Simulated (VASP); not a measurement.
# The (0 0 1) face of Li4Ge2B in VASP

Wanted: how the (0 0 1) face of Li4Ge2B relaxes, and what it costs to take an electron out. The start is a cell from a database of measured crystal structures.

Method: PBE; plane waves and PAW (Ge, Li, B), in VASP 6.6.1.

This is a report of a sequence of runs, with most program output left out.

**1. The starting structure**

The cell holds 14 atoms: 4 Ge, 8 Li and 2 B. Its edges and angles: a = 4.460 Å, b = 4.460 Å, c = 26.283 Å, α = 90.0°, β = 90.0°, γ = 120.0°. It derives from Li4Ge2B. the (0 0 1) slab of Li4Ge2B, cut from the database cell. Vacuum lies along c.

As a file:

```
Ge Li B
1.0
     4.46030    0.00000    0.00000
    -2.23015    3.86274    0.00000
     0.00000    0.00000   26.28280
Ge Li B
4 8 2
Direct
  0.33333 0.66667 0.28536
  0.33333 0.66667 0.38329
  0.00000 0.00000 0.51770
  0.00000 0.00000 0.61563
  0.00000 0.00000 0.31302
  0.66667 0.33333 0.33897
  0.00000 0.00000 0.42426
  0.66667 0.33333 0.45098
  0.66667 0.33333 0.54536
  0.33333 0.66667 0.57131
  0.66667 0.33333 0.65660
  0.33333 0.66667 0.68332
  0.33333 0.66667 0.48230
  0.00000 0.00000 0.71464
```

**2. Relaxing the slab**

The free atoms relax, while those held by selective dynamics keep their cut positions.

Contents of INCAR:

```
SYSTEM = Li4Ge2B
PREC = Normal
ENCUT = 320
EDIFF = 1E-05
NELM = 120
ISMEAR = 1
SIGMA = 0.2
LREAL = Auto
ALGO = Fast
GGA = PE
NBANDS = 29
LORBIT = 11
LWAVE = .FALSE.
LCHARG = .FALSE.
KPAR = 2
NCORE = 2
IBRION = 2
NSW = 40
ISIF = 2
EDIFFG = -0.03
POTIM = 0.4
MAXMIX = 40
IDIPOL = 3
LDIPOL = .TRUE.
DIPOL = 0.5 0.5 0.499
```

Contents of POSCAR:

```
Li4Ge2B
1.0
    4.4603029841      0.0000000000      0.0000000000
   -2.2301514921      3.8627356929      0.0000000000
    0.0000000000      0.0000000000     26.2828040605
Ge Li B
4 8 2
Selective dynamics
Direct
    0.3333333300      0.6666666700      0.2853576800  F F F
    0.3333333300      0.6666666700      0.3832893600  F F F
    0.0000000000      0.0000000000      0.5176985700  T T T
    0.0000000000      0.0000000000      0.6156302500  T T T
    0.0000000000      0.0000000000      0.3130178600  F F F
    0.6666666700      0.3333333300      0.3389703400  F F F
    0.0000000000      0.0000000000      0.4242626800  F F F
    0.6666666700      0.3333333300      0.4509818800  F F F
    0.6666666700      0.3333333300      0.5453587500  T T T
    0.3333333300      0.6666666700      0.5713112300  T T T
    0.6666666700      0.3333333300      0.6566035700  T T T
    0.3333333300      0.6666666700      0.6833227700  T T T
    0.3333333300      0.6666666700      0.4823014300  F F F
    0.0000000000      0.0000000000      0.7146423200  T T T
```

Contents of KPOINTS:

```
Automatic mesh
0
Gamma
5 5 1
0 0 0
```

Potentials, in the order of the species: Ge, Li and B (PBE family, release 64).

Command:

```console
mpirun -np 4 vasp_std
```

It took 2.6 min on 4 MPI ranks of Intel Xeon Platinum 8375C at 2.90GHz (Ice Lake), shared host; peak memory 0.8 GiB; 11 min of CPU time.

The data set Ge keeps the semicore shell frozen, which is cheaper and a little less accurate. The run keeps the 6 symmetry operations of its start, so it cannot find a distortion of lower symmetry.

Relaxation path (22 of 34):

| step | energy less that of the first step (eV) | largest force (eV/Å) |
| --- | --- | --- |
| 1 | 0.0000 | 1.9353 |
| 3 | -0.7518 | 1.3772 |
| 4 | 4.5120 | 28.8179 |
| 6 | -0.8078 | 1.2982 |
| 7 | -0.8174 | 0.7067 |
| 9 | -0.9073 | 1.0139 |
| 10 | -1.0289 | 1.5415 |
| 12 | -1.1273 | 0.5877 |
| 14 | -1.1817 | 0.3455 |
| 15 | -1.2108 | 0.3165 |
| 17 | -1.2171 | 0.1543 |
| 18 | -1.2226 | 0.1502 |
| 20 | -1.2250 | 0.4241 |
| 21 | -1.2351 | 0.1986 |
| 23 | -1.2399 | 0.1479 |
| 25 | -1.2412 | 0.0477 |
| 26 | -1.2412 | 0.0506 |
| 28 | -1.2432 | 0.1105 |
| 29 | -1.2437 | 0.0718 |
| 31 | -1.2440 | 0.0625 |
| 32 | -1.2440 | 0.0666 |
| 34 | -1.2447 | 0.0285 |

The atoms that moved most (Å):

| atom | dx | dy | dz | length |
| --- | --- | --- | --- | --- |
| B14 | 0.000 | 0.000 | -0.700 | 0.700 |
| Li12 | 0.000 | 0.000 | 0.677 | 0.677 |
| Li10 | 0.000 | 0.000 | 0.213 | 0.213 |
| Li9 | 0.000 | 0.000 | 0.156 | 0.156 |
| Li11 | 0.000 | 0.000 | 0.137 | 0.137 |
| Ge4 | 0.000 | 0.000 | -0.097 | 0.097 |
| Ge3 | 0.000 | 0.000 | -0.089 | 0.089 |

Final coordinates:

```xyz
14
Lattice="4.4603 0.0000 0.0000 -2.2302 3.8627 0.0000 0.0000 0.0000 26.2828" Properties=species:S:1:pos:R:3
Ge    0.0000    2.5752    7.5000
Ge    0.0000    2.5752   10.0739
Ge    0.0000    0.0000   13.5179
Ge    0.0000    0.0000   16.0835
Li    0.0000    0.0000    8.2270
Li    2.2302    1.2876    8.9091
Li    0.0000    0.0000   11.1508
Li    2.2302    1.2876   11.8531
Li    2.2302    1.2876   14.4891
Li    0.0000    2.5752   15.2286
Li    2.2302    1.2876   17.3945
Li    0.0000    2.5752   18.6366
B     0.0000    2.5752   12.6762
B     0.0000    0.0000   18.0826
```

This step gave:

```
electronic cycles       : 215
electrons               : 30
free energy (TOTEN)     : -43.89 eV
energy at zero smearing : -43.88 eV
Fermi energy            : -0.717 eV
metallic                : yes
dipole moment           : 0, 0, -0.07180 e·Å
```

The run ended after 34 ionic steps, 1.245 eV below its first step, once the forces on the free atoms met EDIFFG = -0.03.

VASP counts the dipole in electrons times Å, so a positive number points the physical dipole along −c.

**3. Vacuum level and density of states**

A static run writes the electrostatic potential without exchange and correlation (LVHAR), which is flat in the vacuum and gives the level to count from. The dipole correction cancels the field that unlike faces would set up across the vacuum.

Contents of INCAR:

```
SYSTEM = Li4Ge2B
PREC = Normal
ENCUT = 320
EDIFF = 1E-06
NELM = 120
ISMEAR = 1
SIGMA = 0.2
LREAL = Auto
ALGO = Fast
GGA = PE
NBANDS = 47
LORBIT = 11
LWAVE = .TRUE.
LCHARG = .TRUE.
IDIPOL = 3
LDIPOL = .TRUE.
DIPOL = 0.5 0.5 0.5
LVHAR = .TRUE.
LVACPOTAV = .TRUE.
LELF = .TRUE.
NEDOS = 1500
```

Contents of POSCAR:

```
Li4Ge2B
1.0
    4.4603029841      0.0000000000      0.0000000000
   -2.2301514921      3.8627356929      0.0000000000
    0.0000000000      0.0000000000     26.2828040605
Ge Li B
4 8 2
Direct
    0.3333333300      0.6666666700      0.2853576800
    0.3333333300      0.6666666700      0.3832893600
    0.0000000000      0.0000000000      0.5143260441
    0.0000000000      0.0000000000      0.6119391037
    0.0000000000      0.0000000000      0.3130178600
    0.6666666700      0.3333333300      0.3389703400
    0.0000000000      0.0000000000      0.4242626800
    0.6666666700      0.3333333300      0.4509818800
    0.6666666700      0.3333333300      0.5512761094
    0.3333333300      0.6666666700      0.5794140665
    0.6666666700      0.3333333300      0.6618222446
    0.3333333300      0.6666666700      0.7090779737
    0.3333333300      0.6666666700      0.4823014300
    0.0000000000      0.0000000000      0.6880022576
```

KPOINTS is that of step 2.

Command:

```console
mpirun -np 4 vasp_std
```

Elapsed: 22 s, on 4 MPI ranks; peak memory 0.59 GiB; 82 s of CPU time.

This step gave:

```yaml
electronic_cycles: 25
fermi_energy: -0.7134 eV
dos_at_the_fermi_level: 6.794 states/eV/cell
dipole_moment: 0, 0, -0.07203 e·Å
vacuum_levels: 2.863, 3.618 eV
work_functions_of_the_upper_and_lower_face: 3.576, 4.331 eV
```

The density of states has structure finer than the step of the table below, so its rows give means over 0.5 eV, whole bins alone (the curve runs from -12.0 to 7.99 eV). Peaks (eV: height): total -1.74: 10.3, 5.34: 13.5, 6.62: 12.0, 7.06: 11.4; Ge s -9.96: 2.23, -9.16: 2.74, -7.11: 2.86, -5.67: 1.69; Ge p -2.38: 1.44, -1.74: 2.30, -1.07: 1.87, -0.58: 1.52; Li p 4.34: 1.49, 5.38: 1.77, 6.41: 1.68, 7.06: 1.39; B s -8.43: 0.391, -7.11: 0.648, -5.63: 1.24, -4.86: 0.888.

The density of states by energy, zero at the Fermi level; means over each step; values in states/eV/cell:

| energy (eV) | total | Ge s | Ge p | Li p | B s | B p |
| --- | --- | --- | --- | --- | --- | --- |
| -11.5 | 0 | 0 | 0 | 0 | 0 | 0 |
| -11.0 | -0.0118 | -0.00549 | -4.5e-5 | -2.6e-5 | -6.4e-4 | -5.8e-5 |
| -10.5 | 0.945 | 0.440 | 0.00562 | 0.00545 | 0.0518 | 0.00608 |
| -10.0 | 2.88 | 1.50 | 0.0223 | 0.0442 | 0.119 | 0.0344 |
| -9.5 | 1.73 | 0.880 | 0.0289 | 0.0160 | 0.0468 | 0.0102 |
| -9.0 | 3.38 | 1.68 | 0.0780 | 0.0546 | 0.148 | 0.0226 |
| -8.5 | 2.36 | 0.939 | 0.102 | 0.0374 | 0.268 | 0.0535 |
| -8.0 | 0.716 | 0.302 | 0.0343 | 0.0117 | 0.0754 | 0.0204 |
| -7.5 | 0.446 | 0.158 | 0.0241 | 0.00781 | 0.0486 | 0.00302 |
| -7.0 | 3.61 | 1.42 | 0.194 | 0.0580 | 0.320 | 0.0334 |
| -6.5 | -0.0612 | -0.0246 | -0.00327 | -8.8e-4 | -0.00519 | -5.8e-4 |
| -6.0 | 0.788 | 0.223 | 0.0590 | 0.0114 | 0.113 | 0.00965 |
| -5.5 | 3.22 | 0.705 | 0.329 | 0.0549 | 0.566 | 0.0244 |
| -5.0 | 2.44 | 0.250 | 0.421 | 0.0671 | 0.399 | 0.0568 |
| -4.5 | 0.522 | 0.0697 | 0.0723 | 0.0123 | 0.0894 | 0.0124 |
| -4.0 | 1.78 | 0.171 | 0.240 | 0.0503 | 0.174 | 0.0882 |
| -3.5 | 2.67 | 0.0636 | 0.482 | 0.104 | 0.0591 | 0.142 |
| -3.0 | 5.10 | 0.166 | 1.000 | 0.225 | 0.0691 | 0.290 |
| -2.5 | 4.99 | 0.121 | 1.00 | 0.279 | 0.0810 | 0.373 |
| -2.0 | 5.87 | 0.0942 | 1.28 | 0.311 | 0.0930 | 0.493 |
| -1.5 | 5.28 | 0.111 | 1.24 | 0.272 | 0.129 | 0.438 |
| -1.0 | 3.97 | 0.0259 | 0.965 | 0.287 | 0.0116 | 0.240 |
| -0.5 | 4.99 | 0.131 | 0.858 | 0.288 | 0.170 | 0.434 |
| 0.0 | 5.18 | 0.145 | 0.866 | 0.343 | 0.142 | 0.463 |
| 0.5 | 3.57 | 0.0777 | 0.684 | 0.284 | 0.0517 | 0.334 |
| 1.0 | 6.58 | 0.270 | 0.967 | 0.432 | 0.0341 | 1.03 |
| 1.5 | 3.71 | 0.125 | 0.697 | 0.207 | 0.0595 | 0.454 |
| 2.0 | 4.99 | 0.121 | 0.882 | 0.325 | 0.102 | 0.430 |
| 2.5 | 4.95 | 0.222 | 0.418 | 0.499 | 0.0359 | 0.363 |
| 3.0 | 2.83 | 0.0712 | 0.210 | 0.361 | 0.0158 | 0.179 |
| 3.5 | 6.24 | 0.172 | 0.598 | 0.603 | 0.0908 | 0.501 |
| 4.0 | 8.68 | 0.215 | 0.765 | 0.906 | 0.103 | 0.372 |
| 4.5 | 9.04 | 0.173 | 0.800 | 1.02 | 0.0991 | 0.301 |
| 5.0 | 7.09 | 0.126 | 0.411 | 0.703 | 0.112 | 0.341 |
| 5.5 | 10.8 | 0.126 | 0.633 | 1.37 | 0.0873 | 0.577 |
| 6.0 | 7.82 | 0.0951 | 0.536 | 0.868 | 0.0587 | 0.382 |
| 6.5 | 10.9 | 0.117 | 0.823 | 1.46 | 0.0873 | 0.532 |
| 7.0 | 9.79 | 0.0994 | 0.804 | 1.04 | 0.0279 | 0.317 |
| 7.5 | 7.96 | 0.105 | 0.859 | 0.764 | 0.0483 | 0.255 |

Zero at the Fermi level. Table of planar average of the electrostatic potential by height:

| height (Å) | planar average of the electrostatic potential (eV) |
| --- | --- |
| 0.0 | 3.95 |
| 0.5 | 4.33 |
| 1.0 | 4.33 |
| 1.5 | 4.33 |
| 2.0 | 4.33 |
| 2.5 | 4.33 |
| 3.0 | 4.33 |
| 3.5 | 4.33 |
| 4.0 | 4.33 |
| 4.5 | 4.32 |
| 5.0 | 4.30 |
| 5.5 | 4.22 |
| 6.0 | 3.89 |
| 6.5 | 2.67 |
| 7.0 | -1.35 |
| 7.5 | -3.06 |
| 8.0 | -4.82 |
| 8.5 | -2.61 |
| 9.0 | -1.53 |
| 9.5 | -2.77 |
| 10.0 | -2.97 |
| 10.5 | -3.53 |
| 11.0 | -2.09 |
| 11.5 | -2.00 |
| 12.0 | -2.10 |
| 12.5 | -2.95 |
| 13.0 | -5.25 |
| 13.5 | -3.76 |
| 14.0 | -4.32 |
| 14.5 | -2.61 |
| 15.0 | -2.63 |
| 15.5 | -4.44 |
| 16.0 | -3.59 |
| 16.5 | -2.86 |
| 17.0 | -0.492 |
| 17.5 | -1.67 |
| 18.0 | -2.61 |
| 18.5 | -2.42 |
| 19.0 | 0.788 |
| 19.5 | 2.68 |
| 20.0 | 3.30 |
| 20.5 | 3.49 |
| 21.0 | 3.55 |
| 21.5 | 3.57 |
| 22.0 | 3.57 |
| 22.5 | 3.58 |
| 23.0 | 3.58 |
| 23.5 | 3.58 |
| 24.0 | 3.58 |
| 24.5 | 3.58 |
| 25.0 | 3.58 |
| 25.5 | 3.58 |
| 26.0 | 3.64 |

Density of states in the PAW spheres, an atom over height of the layer and energy from the Fermi level.

Ten even steps from '0' (-0.01 states/eV) to '9' (0.99 states/eV), each cell a mean:
```
30010011001020
50020022101030
30010022101030
30020011001010
41130001002020
30040023004040
30040022005040
20030033003020
10030022002010
10140012003010
00010011002000
00000012000000
00000011000000
00000002002030
00000002002020
20020021001010
30030031001010
00000000000000
00000000000000
90050032000000
20010010000000
00000000000000
```
Columns: height of the layer (Å) from 7.5 to 18.6 (not evenly spaced); rows upwards: energy from the Fermi level (eV) from -7.9 to 0.5.

Force by atom:

| atom | x (eV/Å) | y (eV/Å) | z (eV/Å) | size |
| --- | --- | --- | --- | --- |
| Ge1 | 0.000 | 0.000 | 0.726 | 0.726 |
| Ge2 | 0.000 | 0.000 | 0.347 | 0.347 |
| Ge3 | 0.000 | 0.000 | 0.021 | 0.021 |
| Ge4 | 0.000 | 0.000 | 0.028 | 0.028 |
| Li5 | 0.000 | 0.000 | 0.026 | 0.026 |
| Li6 | 0.000 | 0.000 | 0.009 | 0.009 |
| Li7 | 0.000 | 0.000 | -0.789 | 0.789 |
| Li8 | 0.000 | 0.000 | -0.027 | 0.027 |
| Li9 | 0.000 | 0.000 | 0.020 | 0.020 |
| Li10 | 0.000 | 0.000 | 0.023 | 0.023 |
| Li11 | 0.000 | 0.000 | -0.004 | 0.004 |
| Li12 | 0.000 | 0.000 | -0.008 | 0.008 |
| B13 | 0.000 | 0.000 | -0.370 | 0.370 |
| B14 | 0.000 | 0.000 | -0.001 | 0.001 |

ELF in the ca plane at fractional y = 0.000, with atoms of Ge and Li and B within 0.2 Å of it. It is the smooth field of the valence electrons, not physical close to the nuclei.

Ten even steps from '0' (0.00) to '9' (0.88), each cell a mean:
```
00000001100000121000037998888778778885269986
00000012321111233210026899887678888877799986
00000124565433455542124678876568998767999874
00001246787655567764333455544457776556788753
00001357888755688875334554332334543223455421
00001368998755788875445654322223321112233210
00001367898755788875344554322234432222444321
00001257887655677764334454443356665445677642
00000135676544566653223567765567887667899864
00000013443212334321125789887678998877899975
00000011110000122100037999888778778886579986
00000000000000111000038998788787668984049986
```
Columns run along c (16.0 Å, from fractional 0.16 to 0.77 of the cell), rows up along a (4.5 Å). Atoms in or near the plane, at fractional coordinates: Ge at (0.51, 0.00), Ge at (0.61, 0.00), Li at (0.31, 0.00), Li at (0.42, 0.00), B at (0.69, 0.00).

Valence density in the ca plane at fractional y = 0.000, with atoms of Ge and Li and B within 0.2 Å of it. It is the smooth field of the valence electrons, not physical close to the nuclei.

Values in e/Å³, 7 rows by 16 columns, each cell a mean:
```
0.00 0.00 0.02 0.04 0.04 0.05 0.05 0.06 0.28 0.24 0.33 0.31 0.33 0.52 0.46 0.08
0.00 0.00 0.03 0.08 0.07 0.08 0.08 0.07 0.17 0.27 0.17 0.24 0.25 0.22 0.20 0.04
0.00 0.01 0.06 0.14 0.11 0.14 0.13 0.08 0.13 0.12 0.08 0.09 0.09 0.07 0.07 0.02
0.00 0.01 0.07 0.17 0.13 0.16 0.16 0.09 0.13 0.10 0.06 0.07 0.06 0.05 0.04 0.02
0.00 0.01 0.05 0.12 0.10 0.12 0.12 0.08 0.13 0.15 0.10 0.12 0.12 0.10 0.09 0.03
0.00 0.00 0.03 0.07 0.06 0.07 0.07 0.06 0.21 0.32 0.22 0.29 0.31 0.31 0.28 0.05
0.00 0.00 0.02 0.03 0.03 0.05 0.04 0.06 0.30 0.15 0.35 0.27 0.28 0.56 0.47 0.09
```
Columns run along c (16.0 Å, from fractional 0.16 to 0.77 of the cell), rows up along a (4.5 Å). Atoms in or near the plane, at fractional coordinates: Ge at (0.51, 0.00), Ge at (0.61, 0.00), Li at (0.31, 0.00), Li at (0.42, 0.00), B at (0.69, 0.00).

Electrostatic potential energy in the ca plane at fractional y = 0.000, with atoms of Ge and Li and B within 0.2 Å of it. With pseudopotentials it is smooth inside the atoms' cores, unlike the true potential.

Ten even steps from '0' (-29 eV) to '9' (4 eV), each cell a mean:
```
99999999863137898731367404504750350350414899
99999999986568899865678730026873002675348999
99999999998888999888889876678887667898889999
99999999999999999999999998888998889999999999
99999999988999988899999999998889999999999999
99999999888999888899999999998888999999999999
99999999988999988899999999998888999999999999
99999999999999999999999999998888999999999999
99999999998889999988899988788988888999999999
99999999987778999877788852257886325887678999
99999999874357898753477500105761010462016999
99999999862026888620267307803740691240933899
```
Columns run along c (16.0 Å, from fractional 0.16 to 0.77 of the cell; values clipped at the 3rd and 97th percentile), rows up along a (4.5 Å). Atoms in or near the plane, at fractional coordinates: Ge at (0.51, 0.00), Ge at (0.61, 0.00), Li at (0.31, 0.00), Li at (0.42, 0.00), B at (0.69, 0.00).

The map of layer states is cut here 0.5 eV above the Fermi level, so it leaves out the states above that.

The vacuum level lies 3.58 eV above the Fermi level at the upper face; the two faces differ by 0.75 eV, the step that the slab's dipole of -0.072 e·Å makes.

VASP counts the dipole in electrons times Å, so a positive number points the physical dipole along −c.

The program found no field-free point at its default tolerance, but its printed level agrees with the flat part of the planar average.

On this mesh the fine structure of the density of states is sampling noise, and high empty states may be cut by the number of bands.

**4. Tunnelling image, filled states within 1 eV**

A partial density over this window, at constant height above the top atom, is the Tersoff-Hamann picture of a tunnelling image.

Contents of INCAR:

```
SYSTEM = Li4Ge2B
PREC = Normal
ENCUT = 320
EDIFF = 1E-05
NELM = 120
ISMEAR = 1
SIGMA = 0.2
LREAL = Auto
ALGO = Fast
GGA = PE
NBANDS = 48
LWAVE = .FALSE.
LCHARG = .FALSE.
ISTART = 1
LPARD = .TRUE.
NBMOD = -3
EINT = -1 0
LSEPB = .FALSE.
LSEPK = .FALSE.
```

POSCAR is that of step 3.

KPOINTS is that of step 3.

The run starts from files that an earlier step left in the folder.

Command:

```console
mpirun -np 4 vasp_std
```

It took 3.2 s on 4 MPI ranks.

Local density of states in the window along a and b. Constant height, 2.5 Å above the top atom.

Ten even steps from '_' (0.95 × 1e-4 e/Å³) to '@' (2.56 × 1e-4 e/Å³), each cell a mean:
```
______..::::====++****##%%%%%%%%%%####****++==--::....______
____..::::--==++****########%%######****++++==--::....______
....::--====++****##################****++====--::..........
::----==++++******################****++++====--::::::..::::
--====++++********##############********++++====------------
++++++********##################********++++++==============
******##############################********++++++++++++++**
########################################********************
############################################################
%%%%%%######################%%%%%%%%%%%%%%%%%%%%%%%%%%%%%%%%
%%%%######################%%%%%%%%%%%%%%%%%%%%%%%%%%%%%%%%%%
%%%%########******########%%%%%%%%@@@@@@@@@@@@@@@@@@@@@@%%%%
%%######************######%%%%%%@@@@@@@@@@@@@@@@@@@@@@%%%%%%
##********************####%%%%@@@@@@@@@@@@@@@@@@@@@@@@%%%%##
****++++++++++++++****####%%%%@@@@@@@@@@@@@@@@@@@@%%%%%%####
++++==========++++****####%%%%%%@@@@@@@@@@@@@@@@%%%%####****
====--------====++++**####%%%%%%@@@@@@@@@@@@%%%%%%####**++++
--::::::::::--====++**####%%%%@@@@@@@@@@@@%%%%####****++==--
..........::----==++**####%%%%@@@@@@@@@@%%%%####**++==----::
________..::::--==++**####%%%%%%@@@@%%%%%%##****++==--::....
________..::::====++**####%%%%%%%%%%%%%%##****++==--::..____
________..::--==++****####%%%%%%%%%%####****++==--::..______
```
Columns: along a (fractional) from 0 to 0.975; rows upwards: along b (fractional) from 0 to 0.975.

Partial charge density in the ca plane at fractional y = 0.000, with atoms of Ge and Li and B within 0.2 Å of it. It is the smooth field of the valence electrons, not physical close to the nuclei.

Values in units of 1e-2 Å⁻³, 7 rows by 16 columns, each cell a mean:
```
0.7 0.6 1.1 3.2 1.6 1.1 1.1 2.4 9.5 2.5 0.2 0.0 0.0 0.0 0.0 0.0
1.1 1.1 0.8 2.2 2.0 1.7 2.1 1.7 5.2 2.2 0.3 0.0 0.0 0.0 0.0 0.0
1.8 1.5 1.1 1.9 1.3 1.6 1.1 0.7 2.3 1.5 0.3 0.0 0.0 0.0 0.0 0.0
2.1 1.7 1.4 2.3 1.3 1.5 0.9 0.4 1.8 1.3 0.3 0.0 0.0 0.0 0.0 0.0
1.6 1.4 1.0 1.7 1.4 1.6 1.4 0.9 2.8 1.6 0.3 0.0 0.0 0.0 0.0 0.0
0.9 1.0 0.8 2.7 2.2 1.6 2.2 2.1 7.0 2.4 0.2 0.0 0.0 0.0 0.0 0.0
0.6 0.5 1.2 3.0 1.0 0.8 0.4 2.2 8.4 2.3 0.2 0.0 0.0 0.0 0.0 0.0
```
Columns run along c (16.0 Å, from fractional 0.37 to 0.98 of the cell), rows up along a (4.5 Å). Atoms in or near the plane, at fractional coordinates: Ge at (0.51, 0.00), Ge at (0.61, 0.00), Li at (0.42, 0.00), B at (0.69, 0.00).

Shared out to the nearest atoms, the partial charge density (by size) has 38 % on Li; its largest share on one atom is 16 % (Ge1), and it takes 10 of the 14 atoms to pass 80 %.

Between its 5th and 95th percentile the partial density varies by a factor of 2.2, which sets the contrast of the image.

**5. Putting the energies together**

This step: slab, PBE; plane waves and PAW (VASP 6.6.1).

No new run; the numbers come from the runs before.

**6. Summary of results**

* work function of the clean slab: 3.58 eV

**Reading.** The work function is 3.58 eV at the upper face and 4.33 eV at the lower, which was held as cut. The atom that ends on top (Li) moved outwards by 0.68 Å. The cell in the plane was kept as given and was not relaxed here.

[Lines on the potential files, build, host, timing and source positions are cut from VASP's logs without a mark.]

[Logs are printed without paths, hosts, clocks, repeated set-up lines and the standing remarks that a program may print on its own settings, such as how far it seeks lower states.]

[Hosts, paths, dates, database ids (printed as entryN), source tags and the programs' standing remarks are cut or masked in the printed files.]

[Runs that stopped without an error message from VASP are left out.]

[In band tables of VASP the shares of atoms and orbitals are scaled to a sum of 1 inside the atoms' spheres.]
